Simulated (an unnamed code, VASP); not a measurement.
**Cross-check of Ge (Germanium) between VASP and the unnamed code**

Aim: how closely do two programs agree when they are given the same cell, functional and k mesh? The structure shown is the end of the unnamed-code relaxation below.

Calculated with the unnamed code; plane waves, with VASP 6.6.1 beside it; r2SCAN.

## Step 1: Starting point

It takes space group I4_1/amd (No. 141, tetragonal). Conventional cell: a = 3.993 Å, b = 3.993 Å, c = 5.787 Å, α = 90.00°, β = 90.00°, γ = 90.00°. Nearest to Ge lie 4 Ge at 2.47 Å.

As a file:

```cif
data_structure
_symmetry_space_group_name_H-M 'P 1'
_symmetry_Int_Tables_number 1
_cell_length_a 4.0427
_cell_length_b 4.0427
_cell_length_c 3.9925
_cell_angle_alpha 60.410
_cell_angle_beta 60.410
_cell_angle_gamma 59.181
_cell_volume 46.13
loop_
_atom_site_label
_atom_site_type_symbol
_atom_site_fract_x
_atom_site_fract_y
_atom_site_fract_z
_atom_site_occupancy
Ge1 Ge 0.49998 0.49998 0.49999 1
Ge2 Ge 0.75002 0.75002 0.75001 1
```

## Step 2: unnamed code: relaxation, r2SCAN

The unnamed code runs on its PAW soft_1 files.

This run makes the geometry at which the two programs are then compared.

input.yaml

```yaml
crystal:
  lattice:
    - [0.0, 2.8298643994, 2.8936591593]
    - [2.8298643994, 0.0, 2.8936591593]
    - [2.8298643994, 2.8298643994, 0.0]
  atoms:
    - { symbol: Ge, position: [0.4999814861, 0.4999814861, 0.4999873706] }
    - { symbol: Ge, position: [0.7500185139, 0.7500185139, 0.7500126294] }
  conventional_axes: [[-1, 1, 1], [1, -1, 1], [1, 1, -1]]
kpoints:
  mp_grid: { grid: [12, 12, 12], shift: [0.5, 0.5, 0.5] }
hamiltonian:
  xc: r2scan
  pseudopotentials: { kind: paw, paw: { folder: soft_1 } }
scf:
  occupations: { method: gaussian, width: 0.02 }
output:
  forces: true
  stress: true
  eigenvalues: true
relax:
  adjacent_minimum: "off"
  f_tol: 0.001
  max_steps: 60
  cell: { stress_tol: 0.01, fix: [c, angles] }
```

Run with:

```console
$ dft run input.yaml --threads 4 --pin off --max-ram 10240MiB --backend cpu --events-out ev --progress --plain --runs-dir out
```

Numbers of over 12 decimals in the logs are rounded to 6 here.

The program printed:

```text
Engine: dft, aarch64-unknown-linux-gnu
Pseudopotentials: kind: paw
Pseudopotential: Ge, paw, valence charge 14, recommended cutoff 500 eV (meta_gga), soft_1/Ge.paw
Functional definition: r2SCAN
  parameter k0 = 0.174
  parameter k1 = 0.065
  parameter a1 = 4.9479
  exchange = r2scan_x(k0 = k0, k1 = k1, a1 = a1)
  correlation = r2scan_c
Crystal: 2 atoms, lattice volume = 46.346 Å³
Basis set: ecut = 500 eV, 1203 PW (Γ), exchange–correlation on 120×120×120 points (64 copies of the dense FFT grid, shifted against one another)
Bands: 18, of which v1, the nominal top of the filled ones, is band 14 counted from 1 (13 counted from 0)
Symmetry: 4 space group operations
Space group: C2/m (ITA 12), of the structure as read, at distance tolerance 3.6e-5 Å
k-points: 468 of 1728
Non-local potential: Ge, projectors of the file, l = 0: 2, l = 1: 2, l = 2: 3, l = 3: 1
PAW form: soft (Blöchl's): semilocal exchange-correlation on the pseudo side does not see the compensation charge
PAW frozen core: Ge, regenerated for the run's functional (the file was generated under x = pbe(κ = 0.804, μ = 0.219515), c = pbe(β = 0.066725))
PAW one-centre angular grid: Ge, 590 points (default); XC on 160 Gauss nodes
Initial density: superposition of atomic densities (chi_scale 0.1, normalization cell)
Initial wavefunctions: pseudopotential atomic-orbital guess
Functional: x = r2scan, c = r2scan; τ floored in thin density (d = 2e-4 eV/Å³)
iter 1 solved again at ethr=1.65e-3 eV; its pass at ethr=3.10e-3 eV (dr2=4.61e-1 eV) is discarded
SCF iter   1: F=—  HF=-8605.758403 eV  |F-HF|=—  |Δ(HF+E_count)|=         —  Δρ=3.66e-2  dr2=4.65e-1  dr2_τ=4.17e-3  ethr=1.65e-3  ⟨swp⟩=1.0  Hψ=51128  notcnv=0
preconditioner: auto → none  [insulator: Δε(μ)=0.298 eV  Ē_g=24.235 eV  σ=0.020 eV  W_gap=1.00  n_scr=14 (ndim 8)  ℏωp=28.9 eV  f_vac=0.000  D(μ)=0.00/eV (n_scr^D=0)  ε∞_Penn≈2.4]
SCF iter   2: F=—  HF=-8605.797094 eV  |F-HF|=—  |Δ(HF+E_count)|=   3.87e-2  Δρ=1.86e-2  dr2=9.95e-2  dr2_τ=6.72e-4  ethr=1.65e-3  ⟨swp⟩=2.1  Hψ=10350  notcnv=0
SCF iter   3: F=—  HF=-8605.827083 eV  |F-HF|=—  |Δ(HF+E_count)|=   3.00e-2  Δρ=2.94e-3  dr2=1.81e-3  dr2_τ=3.28e-5  ethr=3.55e-4  ⟨swp⟩=3.1  Hψ=16899  notcnv=0
SCF iter   4: F=—  HF=-8605.825173 eV  |F-HF|=—  |Δ(HF+E_count)|=   1.91e-3  Δρ=5.95e-4  dr2=5.83e-5  dr2_τ=8.82e-7  ethr=6.45e-6  ⟨swp⟩=2.1  Hψ=16907  notcnv=0
SCF iter   5: F=—  HF=-8605.825210 eV  |F-HF|=—  |Δ(HF+E_count)|=   3.66e-5  Δρ=1.19e-4  dr2=2.93e-6  dr2_τ=4.94e-8  ethr=2.08e-7  ⟨swp⟩=2.0  Hψ=14841  notcnv=0
SCF iter   6: F=-8605.825210 eV  HF=-8605.825210 eV  |F-HF|=3.35e-9  |Δ(HF+E_count)|=   7.24e-7  Δρ=3.70e-6  dr2=2.34e-9  dr2_τ=7.71e-11  ethr=3.57e-10  ⟨swp⟩=3.6  Hψ=37326  notcnv=0
SCF 1 converged in 6 iterations: F = -8605.825210 eV  dr2 = 2.34e-9
  greatest PAW one-centre occupation: 0.998 electrons in one spin orbital (limit 2), on the Ge atom at site 1 (counted from 0), in its partial waves of l = 2
relax step   1: F+E_penalty+E_count = -8605.82521043 eV  Δ(F+E_penalty+E_count) = +0.000e0 eV  max|allowed force component| = 5.643e-4 eV/Å  Δτ_max = 0.0000 Å  P = -1.018 GPa  Ω = 46.346 Å³  fix = [c, alpha, beta, gamma]  reactions: c -2.271 GPa; alpha +0.003, beta +0.003, gamma +0.003 GPa/rad  (6 SCF iters, dr2 threshold 1.00e-7 eV, accepted)
[...]
relax step   2: F+E_penalty+E_count = -8605.82550901 eV  Δ(F+E_penalty+E_count) = -2.986e-4 eV  max|allowed force component| = 1.089e-4 eV/Å  Δτ_max = 0.0000 Å  P = -0.716 GPa  Ω = 46.138 Å³  energy of the carried Pulay correction = +3.036e-5 eV  fix = [c, alpha, beta, gamma]  reactions: c -2.106 GPa; alpha +0.003, beta +0.003, gamma +0.005 GPa/rad  (4 SCF iters, dr2 threshold 2.00e-7 eV, accepted)
[...]
relax step   3: F+E_penalty+E_count = -8605.82551144 eV  Δ(F+E_penalty+E_count) = -2.430e-6 eV  max|allowed force component| = 1.731e-5 eV/Å  Δτ_max = 0.0000 Å  P = -0.699 GPa  Ω = 46.126 Å³  energy of the carried Pulay correction = +3.206e-5 eV  fix = [c, alpha, beta, gamma]  reactions: c -2.097 GPa; alpha +0.003, beta +0.003, gamma +0.005 GPa/rad  (4 SCF iters, dr2 threshold 1.07e-9 eV, accepted)
[...]
relax step   4: F+E_penalty+E_count = -8605.82547954 eV  Δ(F+E_penalty+E_count) = +3.190e-5 eV  max|allowed force component| = 1.736e-5 eV/Å  Δτ_max = 0.0000 Å  P = -0.699 GPa  Ω = 46.126 Å³  fix = [c, alpha, beta, gamma]  reactions: c -2.097 GPa; alpha +0.003, beta +0.003, gamma +0.005 GPa/rad  stress off target by 2.60e-4 GPa on what of the cell is left free  SCF on the basis re-selected at this cell (its energy is not comparable with the rows above)  (4 SCF iters)
basis re-selected at this cell: Δ(F+E_penalty+E_count) = +3.190e-5 eV, ΔP = -0.000 GPa vs the last step (what re-selecting the basis moved, of the pressure what is left beyond the Pulay correction that the steps carried, after the strain that the cell walked since its last selection, with what the two solves' SCF thresholds leave and, on support functions, any second-order correction that the steps lacked; it is no m [...]
SCF converged after 4 iterations
Free energy (F): -8605.825480 eV
Harris-Foulkes:  -8605.825480 eV  (|F-HF|=3.64e-12)
Internal energy: -8605.825480 eV  (E = F + TS)
E sigma→0 (E₀):  -8605.825480 eV
Fermi energy:    8.314308 eV
--- Per-component energies (eV) ---
  E_band       = -324.869216
  E_kinetic    = 184.540229
  E_local      = -4528.545394  (includes V_loc(G=0)·N_el)
  E_nonlocal   = 436.504101
  E_hartree    = 2158.739049
  E_xc         = -131.587942
  E_vxc        = -136.450531  (∫ρ·V_xc dr)
  E_paw        = -4052.488651  (= ΣΔE_a)
  E_vpaw       = -605.553158  (= ΣTr[D̂ρ^β])
  E_aug_tail   = -0.000009  (compensation charges beyond the density's cutoff)
  E_vtau       = 7.157448  (kinetic-family band-sum trace: ∫τ·v_τ [+ j·A + Jᵃ·Aᵃ] dr)
  E_ewald      = -2670.815341
  E_core_change = -2.171521  (= ΣΔE_core)
  E_smearing   = -0.000000  (= −TS)
  E_closure    = 0.000000  (closes the sum)
  Σ components = -8605.825480   (vs F -8605.825480, Δ=0.00e0)
--- Forces (eV/Å), atoms counted from 1 ---
  atom   1  Ge    -0.00001736    -0.00001736    -0.00001271
  atom   2  Ge     0.00001736     0.00001736     0.00001271
  max |Σ_I F_I| component: 1.69e-21 eV/Å
--- Stress (GPa, compression-positive) ---
       -0.000260      -0.004642      -0.003110
       -0.004642      -0.000260      -0.003110
       -0.003110      -0.003110      -2.097175
  P = ⅓ Tr σ = -0.6992 GPa (-6.992 kbar)
--- Band table (eV; the first three rows and the last of 468) ---
  k-point 0: bands = [... 10 lower, -5.0273, 7.4232, 7.9918, 8.1228, 8.8870, 10.8429, 10.8526, 10.9922]
  k-point 1: bands = [... 10 lower, -4.9093, 6.2342, 7.4741, 8.0508, 9.4924, 10.9699, 11.0433, 11.7596]
  k-point 2: bands = [... 10 lower, -4.6209, 4.5976, 7.0411, 7.7321, 9.4328, 11.4200, 11.6717, 12.9454]
  k-point 467: bands = [... 10 lower, -2.8318, 0.3558, 5.9233, 6.4891, 9.2031, 12.0381, 12.3480, 16.0801]
--- Relaxed structure (3 steps of the walk, 3 accepted, 1 SCFs on fresh bases) ---
  F+E_penalty+E_count = -8605.82547954 eV   max|allowed force component| = 1.736e-5 eV/Å   (the final SCF, on the basis selected at the relaxed cell)
  cell:  # Å, volume = 46.1259 Å³
    - [0, 2.823150, 2.8936591593]
    - [2.823150, 0, 2.8936591593]
    - [2.823150, 2.823150, 0]
  atoms:
    - { symbol: Ge, position: [0.499978, 0.499978, 0.499991] }
    - { symbol: Ge, position: [0.750022, 0.750022, 0.750009] }
```

Run time: 51 s. Hardware: 4 threads of Arm Neoverse V1, shared host; peak memory 0.82 GiB.

Reading the cycles: dr2 is the Hartree energy of the density residual (eV), the measure of convergence; HF is the Harris–Foulkes estimate of the energy, which meets the free energy F at convergence.

(Continued in part 2 of 4.)

[Lines on the potential files, build, host, timing and source positions are cut from VASP's logs without a mark.]

[Logs are printed without paths, hosts, clocks, repeated set-up lines and the standing remarks that a program may print on its own settings, such as how far it seeks lower states.]

[Hosts, paths, dates, database ids (printed as entryN), source tags and the programs' standing remarks are cut or masked in the printed files.]

[VASP runs that did not converge can be left out without a line of their own.]
